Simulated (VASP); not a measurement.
# MgH₂, molecular dynamics at constant energy: which settings are enough?

MgH₂, Fm-3m (no. 225), 24 atoms in the cell. PBE, molecular dynamics; PAW potentials Mg, H (PBE set). VASP 6.6.1.

Wanted: spread of the conserved energy within 0.5 meV/atom.

Ensemble: NVE; Starting temperature (K): 1000; Hydrogen mass (amu): natural.

POSCAR:
```
MgH2
1.0
    0.0000000000      4.7621343334      4.7621343334
    4.7621343334      0.0000000000      4.7621343334
    4.7621343334      4.7621343334      0.0000000000
Mg H
8 16
Direct
    0.0000000000      0.0000000000      0.0000000000
    0.0000000000      0.0000000000      0.5000000000
    0.0000000000      0.5000000000      0.0000000000
    0.0000000000      0.5000000000      0.5000000000
    0.5000000000      0.0000000000      0.0000000000
    0.5000000000      0.0000000000      0.5000000000
    0.5000000000      0.5000000000      0.0000000000
    0.5000000000      0.5000000000      0.5000000000
    0.1250000000      0.1250000000      0.1250000000
    0.1250000000      0.1250000000      0.6250000000
    0.1250000000      0.6250000000      0.1250000000
    0.1250000000      0.6250000000      0.6250000000
    0.6250000000      0.1250000000      0.1250000000
    0.6250000000      0.1250000000      0.6250000000
    0.6250000000      0.6250000000      0.1250000000
    0.6250000000      0.6250000000      0.6250000000
    0.3750000000      0.3750000000      0.3750000000
    0.3750000000      0.3750000000      0.8750000000
    0.3750000000      0.8750000000      0.3750000000
    0.3750000000      0.8750000000      0.8750000000
    0.8750000000      0.3750000000      0.3750000000
    0.8750000000      0.3750000000      0.8750000000
    0.8750000000      0.8750000000      0.3750000000
    0.8750000000      0.8750000000      0.8750000000
```

## Time step (fs)

| Time step (fs) | Spread of the conserved energy (meV/atom) | Time (s) |
|---|---|---|
| 3 | 5.04 | 81 |
| 2 | 3.36 | 120 |
| 1.5 | 2.33 | 124 |
| 1 | 1.27 | 185 |
| 0.75 | 0.79 | 246 |
| 0.5 | 0.39 | 328 |
| 0.25 (reference) | 0.10 | 492 |

Chosen: 0.5, the loosest value from which every tighter one stays within the tolerance.

## All choices together

| Input | Spread of the conserved energy (meV/atom) | Time (s) |
|---|---|---|
| chosen settings | 0.39 | 328 |
| reference settings throughout | 0.10 | 492 |

The tolerance is met.

## The input

INCAR:
```
SYSTEM = MgH2
  ALGO = Normal
  ANDERSEN_PROB = 0.0
  EDIFF = 1E-6
  ENCUT = 250
  GGA = PE
  IBRION = 0
  ISIF = 2
  ISMEAR = 0
  ISYM = 0
  KPAR = 4
  LASPH = .TRUE.
  LCHARG = .FALSE.
  LREAL = Auto
  LWAVE = .FALSE.
  MDALGO = 1
  NELM = 60
  NELMIN = 4
  NSW = 80
  POTIM = 0.5
  PREC = Normal
  RANDOM_SEED = 318529 0 0
  SIGMA = 0.05
  TEBEG = 1000
```

KPOINTS:
```
k-points
0
Monkhorst-Pack
  2 2 2
```

Commands:
```
cat potpaw_PBE.64/Mg/POTCAR potpaw_PBE.64/H/POTCAR > POTCAR
mpirun -np 4 vasp_std > vasp.out
```

Limits: 40 fs of 24 atoms are too short for converged averages; so short a run can't show a slow drift of the energy; the cell is only 5.5 Å across, so each atom moves in step with near copies of itself.

The chosen input took VASP 6.6.1 328 s on 4 cores (Intel Xeon 6975P-C (Granite Rapids)), a shared host.

## An input that fails: time step far too long

It runs to its end, but against the unchanged starting input it is off by 26.41 meV/atom in the spread of the conserved energy.

Changes against the starting input:
```
- NSW = 80
- POTIM = 0.5
+ NSW = 20
+ POTIM = 5
```
